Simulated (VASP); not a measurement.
# KMgH3 (P4/mmm) in VASP: further runs

KMgH3 is run at these levels: r2SCAN; tasks: single point.

Program: VASP 6.6.1. These are calculated values, not measurements. Logs are shortened: lines on timing, memory, paths and dates and some standing lists are left out, and cuts for length are marked.

### Step 1. The cell of the first run

The structure is tetragonal, space group P4/mmm (No. 123). Conventional cell: a = 4.347 Å, b = 4.347 Å, c = 3.864 Å, α = 90.00°, β = 90.00°, γ = 90.00°. K (site symmetry 4/mmm) has 12 H at 2.91 to 3.07 Å and 8 Mg at 3.63 Å and 2 K at 3.86 Å within 3.9 Å. Mg (site symmetry 4/mmm) has 6 H at 1.93 to 2.17 Å within 2.6 Å. H (site symmetry mmm) has 2 Mg at 2.17 Å and 4 K at 2.91 Å and 8 H at 2.91 to 3.07 Å within 3.1 Å. Within 2.6 Å of H (site symmetry 4/mmm) lie 2 Mg at 1.93 Å.

### Step 2. Single point, r2SCAN (strain +0.080 along x and y, -0.040 along z)

POSCAR reads:

```
KMgH3
1.0
    4.3470000000      0.0000000000      0.0000000000
    0.0000000000      4.3470000000      0.0000000000
    0.0000000000      0.0000000000      3.8640000000
K Mg H
1 1 3
Direct
    0.0000000000      0.0000000000      0.0000000000
    0.5000000000      0.5000000000      0.5000000000
    0.0000000000      0.5000000000      0.5000000000
    0.5000000000      0.0000000000      0.5000000000
    0.5000000000      0.5000000000      0.0000000000
```

INCAR.step1 reads:

```
SYSTEM = KMgH3
PREC = Accurate ; ENCUT = 520
ISMEAR = 0 ; SIGMA = 0.05
LREAL = .False. ; LASPH = .True.
NELM = 100 ; NBANDS = 15
GGA = PE ; ALGO = Normal
EDIFF = 1E-4 ; LWAVE = .True.
LCHARG = .False.
```

INCAR.step2 reads:

```
SYSTEM = KMgH3
PREC = Accurate ; ENCUT = 520
EDIFF = 1E-6 ; ISMEAR = 0
SIGMA = 0.05 ; LREAL = .False.
LASPH = .True. ; NELM = 100
ALGO = Normal ; ISIF = 2
LWAVE = .False. ; LCHARG = .False.
METAGGA = R2SCAN ; LMIXTAU = .True.
NBANDS = 15 ; ISTART = 1
```

KPOINTS reads:

```
Automatic mesh
0
Gamma
  6 6 6
  0 0 0
```

Potentials or basis: VASP PAW PBE potentials, release 64 (K_sv, Mg, H).

Started as:

```bash
cat potpaw_PBE.64/K_sv/POTCAR potpaw_PBE.64/Mg/POTCAR potpaw_PBE.64/H/POTCAR > POTCAR
cp INCAR.step1 INCAR
mpirun -np 1 vasp_std > vasp.out
cp INCAR.step2 INCAR
mpirun -np 1 vasp_std > vasp.out
```

OUTCAR:

```text
SYSTEM = KMgH3
   PREC = Accurate
   ENCUT = 520
   EDIFF = 1E-6
   ISMEAR = 0
   LREAL = .False.
   LASPH = .True.
   NELM = 100
   ISIF = 2
   METAGGA = R2SCAN
   ISTART = 1

 ion  position               nearest neighbor table
   1  0.000  0.000  0.000-   2 3.63   2 3.63   2 3.63   2 3.63   2 3.63   2 3.63   2 3.63   2 3.63

   2  0.500  0.500  0.500-   5 1.93   5 1.93   3 2.17   4 2.17   4 2.17   3 2.17   1 3.63   1 3.63
                             1 3.63   1 3.63   1 3.63   1 3.63   1 3.63   1 3.63
   3  0.000  0.500  0.500-   2 2.17   2 2.17
   4  0.500  0.000  0.500-   2 2.17   2 2.17
   5  0.500  0.500  0.000-   2 1.93   2 1.93

  LATTYP: Found a simple tetragonal cell.
 ALAT       =     4.3470000000
 C/A-ratio  =     0.8888888889

  Lattice vectors:

 A1 = (   4.3470000000,   0.0000000000,   0.0000000000)
 A2 = (   0.0000000000,   4.3470000000,   0.0000000000)
 A3 = (   0.0000000000,   0.0000000000,   3.8640000000)

Analysis of symmetry for initial positions (statically):
=====================================================================
 Subroutine PRICEL returns:
 Original cell was already a primitive cell.

 Routine SETGRP: Setting up the symmetry group for a
 simple tetragonal supercell.

 Subroutine GETGRP returns: Found 16 space group operations
 (whereof 16 operations were pure point group operations)
 out of a pool of 16 trial point group operations.

The static configuration has the point symmetry D_4h.

Analysis of symmetry for dynamics (positions and initial velocities):
=====================================================================
 Subroutine PRICEL returns:
 Original cell was already a primitive cell.

 Routine SETGRP: Setting up the symmetry group for a
 simple tetragonal supercell.

 Subroutine GETGRP returns: Found 16 space group operations
 (whereof 16 operations were pure point group operations)
 out of a pool of 16 trial point group operations.

The dynamic configuration has the point symmetry D_4h.

 Subroutine INISYM returns: Found 16 space group operations
 (whereof 16 operations are pure point group operations),
 and found     1 'primitive' translations

----------------------------------------------------------------------------------------

                                     Primitive cell

  volume of cell :      73.0157

  direct lattice vectors                    reciprocal lattice vectors
     4.347000000  0.000000000  0.000000000     0.230043708  0.000000000  0.000000000
     0.000000000  4.347000000  0.000000000     0.000000000  0.230043708  0.000000000
     0.000000000  0.000000000  3.864000000     0.000000000  0.000000000  0.258799172

  length of vectors
     4.347000000  4.347000000  3.864000000     0.230043708  0.230043708  0.258799172

  position of ions in fractional coordinates (direct lattice)
     0.000000000  0.000000000  0.000000000
     0.500000000  0.500000000  0.500000000
     0.000000000  0.500000000  0.500000000
     0.500000000  0.000000000  0.500000000
     0.500000000  0.500000000  0.000000000

  ion indices of the primitive-cell ions
   primitive index   ion index
                 1           1
                 2           2
                 3           3
                 4           4
                 5           5

----------------------------------------------------------------------------------------

 KPOINTS: Automatic mesh

Automatic generation of k-mesh.
 Grid dimensions read from file:
 generate k-points for:    6    6    6

 Generating k-lattice:

  Cartesian coordinates                     Fractional coordinates (reciprocal lattice)
     0.038340618  0.000000000  0.000000000     0.166666667  0.000000000  0.000000000
     0.000000000  0.038340618  0.000000000     0.000000000  0.166666667  0.000000000
     0.000000000  0.000000000  0.043133195     0.000000000  0.000000000  0.166666667

  Length of vectors
     0.038340618  0.038340618  0.043133195

  Shift w.r.t. Gamma in fractional coordinates (k-lattice)
     0.000000000  0.000000000  0.000000000

 Subroutine IBZKPT returns following result:
 ===========================================

 Found     40 irreducible k-points:

 Following reciprocal coordinates:
            Coordinates               Weight
  0.000000  0.000000  0.000000      1.000000
  0.166667  0.000000  0.000000      4.000000
  0.333333  0.000000  0.000000      4.000000
  0.500000  0.000000  0.000000      2.000000
  0.166667  0.166667  0.000000      4.000000
  0.333333  0.166667  0.000000      8.000000
[... 16 lines left out ...]
  0.333333  0.000000  0.333333      8.000000
  0.500000  0.000000  0.333333      4.000000
 [... further k-points ...]
   k-points           NKPTS =     40   k-points in BZ     NKDIM =     40   number of bands    NBANDS=     15
   number of dos      NEDOS =    301   number of ions     NIONS =      5
   total plane-waves  NPLWV =  30720
   dimension x,y,z NGX =    32 NGY =   32 NGZ =   30
   dimension x,y,z NGXF=    64 NGYF=   64 NGZF=   60
   ions per type =               1   1   3
   NGX,Y,Z   is equivalent  to a cutoff of  12.24, 12.24, 12.91 a.u.
   NGXF,Y,Z  is equivalent  to a cutoff of  24.48, 24.48, 25.81 a.u.
 SYSTEM =  KMgH3
   PREC   = accura    normal or accurate (medium, high low for compatibility)
   ISTART =      1    job   : 0-new  1-cont  2-samecut
   ICHARG =      0    charge: 1-file 2-atom 10-const
   ISPIN  =      1    spin polarized calculation?
   LNONCOLLINEAR =      F non collinear calculations
   LSORBIT =      F    spin-orbit coupling
   LASPH  =      T    aspherical Exc in radial PAW
   ENCUT  =  520.0 eV  38.22 Ry    6.18 a.u.   8.08  8.08  7.18*2*pi/ulx,y,z
   NELM   =    100;   NELMIN=  2; NELMDL=  0     # of ELM steps
   EDIFF  = 0.1E-05   stopping-criterion for ELM
   LREAL  =      F    real-space projection
   EDIFFG = 0.1E-04   stopping-criterion for IOM
   NSW    =      0    number of steps for IOM
   IBRION =     -1    ionic relax: 0-MD 1-quasi-New 2-CG
   NFREE  =      0    steps in history (QN), initial steepest desc. (CG)
   ISIF   =      2    stress and relaxation
   ISYM   =      2    0-nonsym 1-usesym 2-fastsym
   POTIM  = 0.5000    time-step for ionic-motion
   TEBEG  =    0.0;   TEEND  =   0.0 temperature during run
   PSTRESS=    0.0 pullay stress
   NELECT =      14.0000    total number of electrons
   NUPDOWN=      -1.0000    fix difference up-down
   EMIN   =  10.00;   EMAX   =-10.00  energy-range for DOS
   EFERMI =   0.00;   METHOD = LEGACY
   ISMEAR =     0;   SIGMA  =   0.05  broadening in eV -4-tet -1-fermi 0-gaus
   EFERMI_NEDOS =   21; number of points for ismear=-14 and -15
   IALGO  =     38    algorithm
   IMIX   =      4    mixing-type and parameters
     AMIX     =   0.40;   BMIX     =  1.00
     AMIX_MAG =   1.60;   BMIX_MAG =  1.00
  volume/ion in A,a.u.               =      14.60        98.55
  Fermi-wavevector in a.u.,A,eV,Ry     =   0.944015  1.783929 12.125016  0.891164
  Thomas-Fermi vector in A             =   2.071778
   LORBIT       =      0    0 simple, 1 ext, 2 COOP (PROOUT), +10 PAW based schemes
   METAGGA = R2SCAN    functional components
   LHFCALC =     F    Hartree Fock is set to
   AEXX    =    0.0000 exact exchange contribution
   IVDW    =     0    specifies the selected vdW correction
   LEPSILON=     F    determine dielectric tensor
   LRPA    =     F    only Hartree local field effects (RPA)
 non-spin polarized calculation
 Gauss-broadening in eV      SIGMA  =   0.05
  energy-cutoff  :      520.00
  volume of cell :       73.02
 maximum number of plane-waves:      1992
   NGX = 17   NGY = 17   NGZ = 15

 number of electron      14.0000000 magnetization

 Free energy of the ion-electron system (eV)
  ---------------------------------------------------
  ext. energy  EPLUGINS =         0.00000000
  ---------------------------------------------------
  free energy    TOTEN  =       -22.11918486 eV

  energy without entropy =      -22.11918486  energy(sigma->0) =      -22.11918486

 E-fermi :  -0.7038     XC(G=0):  -8.2768

 val. band max:       -0.9425046342   @ k =   0.0000   0.0000   0.5000
 cond. band min:       1.8019915472   @ k =   0.5000   0.5000   0.5000
 fundamental gap:      2.7444961814
 Fermi energy:        -0.7038434960

 k-point     1 :       0.0000    0.0000    0.0000
  band No.  band energies     occupation
      1     -31.2371      2.00000
      2     -13.9436      2.00000
      3     -13.9436      2.00000
      4     -13.8792      2.00000
      5      -6.0587      2.00000
      6      -1.4879      2.00000
      7      -1.1949      2.00000
      8       4.5740      0.00000
      9       4.5740      0.00000
     10       6.3435      0.00000
     11       7.0125      0.00000
     12       8.1400      0.00000
     13       8.3269      0.00000
     14       8.9857      0.00000
     15       9.1410      0.00000

 k-point     2 :       0.1667    0.0000    0.0000
  band No.  band energies     occupation
      1     -31.2360      2.00000
      2     -13.9743      2.00000
      3     -13.9412      2.00000
      4     -13.8773      2.00000
      5      -5.8506      2.00000
      6      -1.8341      2.00000
      7      -1.1993      2.00000
      8       4.5104      0.00000
      9       4.9109      0.00000
     10       6.2480      0.00000
     11       6.6173      0.00000
     12       8.1381      0.00000
     13       8.3706      0.00000
     14       9.0597      0.00000
     15       9.0779      0.00000
[... 365 lines left out ...]
      3     -13.9961      2.00000
      4     -13.9158      2.00000
      5      -4.4193      2.00000
      6      -2.4722      2.00000
      7      -2.0348      2.00000
      8       4.1749      0.00000
      9       5.0866      0.00000
     10       5.1171      0.00000
     11       6.6125      0.00000
     12       7.7113      0.00000
     13       7.8087      0.00000
     14       8.9217      0.00000
     15       9.4033      0.00000

 k-point    24 :       0.5000    0.0000    0.3333
  band No.  band energies     occupation
      1     -31.2204      2.00000
      2     -14.0560      2.00000
      3     -14.0208      2.00000
      4     -13.9136      2.00000
      5      -4.0744      2.00000
      6      -2.7480      2.00000
      7      -2.1768      2.00000
      8       3.9740      0.00000
      9       5.1479      0.00000
     10       5.3330      0.00000
     11       6.3993      0.00000
     12       7.2729      0.00000
     13       8.3301      0.00000
     14       8.3852      0.00000
     15       9.4404      0.00000

 [... further k-points ...]
[... 5 lines left out ...]
  --------------------------------------------------------------------------------------
  -------------------------------------------------------------------------------------
  Total       -2.3731195     -2.3731195     -0.4573758      0.0000000      0.0000000      0.0000000
  in kB      -52.0731436    -52.0731436    -10.0361561      0.0000000      0.0000000      0.0000000
  external PRESSURE =     -38.0608144 kB  Pullay stress =       0.0000000 kB

 VOLUME and BASIS-vectors are now :
 -----------------------------------------------------------------------------
  energy-cutoff  :      520.00
  volume of cell :       73.02
      direct lattice vectors                 reciprocal lattice vectors
     4.347000000  0.000000000  0.000000000     0.230043708  0.000000000  0.000000000
     0.000000000  4.347000000  0.000000000     0.000000000  0.230043708  0.000000000
     0.000000000  0.000000000  3.864000000     0.000000000  0.000000000  0.258799172

 POSITION                                       TOTAL-FORCE (eV/Angst)
 -----------------------------------------------------------------------------------
      0.00000      0.00000      0.00000         0.000000      0.000000      0.000000
      2.17350      2.17350      1.93200         0.000000      0.000000      0.000000
      0.00000      2.17350      1.93200         0.000000      0.000000      0.000000
      2.17350      0.00000      1.93200         0.000000      0.000000      0.000000
      2.17350      2.17350      0.00000         0.000000      0.000000      0.000000
 -----------------------------------------------------------------------------------
    total drift:                                0.000000     -0.000000     -0.000000

  FREE ENERGIE OF THE ION-ELECTRON SYSTEM (eV)
  ---------------------------------------------------
  free  energy   TOTEN  =       -22.1191848593 eV

  energy  without entropy=      -22.1191848593  energy(sigma->0) =      -22.11918486
```

Wall time 78 s (1 thread of Intel Xeon Platinum 8488C (Sapphire Rapids), shared host); peak memory 0.21 GiB.

Results:

```
Free energy            : -22.1192 eV
Pressure               : -3.8 GPa
Band gap on the k mesh : 2.74 eV (least direct gap 4.47 eV)
```

Caveat: the cell differs from its parent crystal (strain +0.080 along x and y, -0.040 along z); the cell stands under tension; the PAW data sets were made with another functional, which shifts forces and pressure a little.

### Step 3. Single point, r2SCAN (strain +0.080 along x and y, +0.000 along z)

Edit POSCAR of step 2 so:

```diff
@@ -4,3 +4,3 @@
     0.0000000000      4.3470000000      0.0000000000
-    0.0000000000      0.0000000000      3.8640000000
+    0.0000000000      0.0000000000      4.0250000000
 K Mg H
```

INCAR.step1 reads:

```
PREC     = Accurate       # precision mode
ENCUT    = 520            # plane-wave cutoff, eV
ISMEAR   = 0              # smearing method
SIGMA    = 0.05           # smearing width, eV
LREAL    = False          # projectors in reciprocal space
LASPH    = True           # aspherical terms in the spheres
NELM     = 100            # most SCF steps
NBANDS   = 15             # bands
GGA      = PE             # functional
ALGO     = Normal         # electronic algorithm
EDIFF    = 1E-4           # SCF threshold, eV
LWAVE    = True           # write WAVECAR
LCHARG   = False          # write CHGCAR
```

INCAR.step2 reads:

```
PREC     = Accurate       # precision mode
ENCUT    = 520            # plane-wave cutoff, eV
EDIFF    = 1E-6           # SCF threshold, eV
ISMEAR   = 0              # smearing method
SIGMA    = 0.05           # smearing width, eV
LREAL    = False          # projectors in reciprocal space
LASPH    = True           # aspherical terms in the spheres
NELM     = 100            # most SCF steps
ALGO     = Normal         # electronic algorithm
ISIF     = 2              # what is computed and relaxed
LWAVE    = False          # write WAVECAR
LCHARG   = False          # write CHGCAR
METAGGA  = R2SCAN         # meta-GGA
LMIXTAU  = True         
NBANDS   = 15             # bands
ISTART   = 1
```

KPOINTS reads:

```
Automatic mesh
0
Gamma
  6 6 6
```

Potentials or basis: VASP PAW PBE potentials, release 64 (K_sv, Mg, H).

Started as:

```bash
cat potpaw_PBE.64/K_sv/POTCAR potpaw_PBE.64/Mg/POTCAR potpaw_PBE.64/H/POTCAR > POTCAR
cp INCAR.step1 INCAR
mpirun -np 1 vasp_std > vasp.out
cp INCAR.step2 INCAR
mpirun -np 1 vasp_std > vasp.out
```

Run time: 76 s. Hardware: 1 thread of Intel Xeon Platinum 8488C (Sapphire Rapids), shared host; peak memory 0.21 GiB.

It converged, with:

| Item | Value |
| --- | --- |
| Free energy | -22.0786 eV |
| Pressure | -4.9 GPa |
| Band gap on the k mesh | 2.58 eV (least direct gap 4.30 eV) |

Stress tensor (GPa, compression positive):
```
-5.62  0.00  0.00
 0.00 -5.62  0.00
 0.00  0.00 -3.37
```

Levels at points of the mesh, in eV from the valence-band top:
```
           k point  band 5  band 6  band 7  band 8  band 9  band 10
(0.00, 0.00, 0.00)   -4.95   -0.44   -0.25    5.58    5.58     6.68
(0.50, 0.00, 0.00)   -3.71   -2.36   -0.01    5.40    6.42     6.43
(0.50, 0.50, 0.00)   -2.84   -1.76   -1.76    4.11    6.26     7.92
(0.00, 0.00, 0.50)   -3.26   -2.50    0.00    5.60    5.60     6.50
(0.50, 0.00, 0.50)   -2.37   -2.00   -1.61    4.21    5.91     7.15
(0.50, 0.50, 0.50)   -2.01   -1.72   -1.72    2.58    5.82     5.82
```

Caveat: the cell differs from its parent crystal (strain +0.080 along x and y, +0.000 along z); the cell stands under tension; the PAW data sets were made with another functional, which shifts forces and pressure a little. A k mesh can miss the band edges.
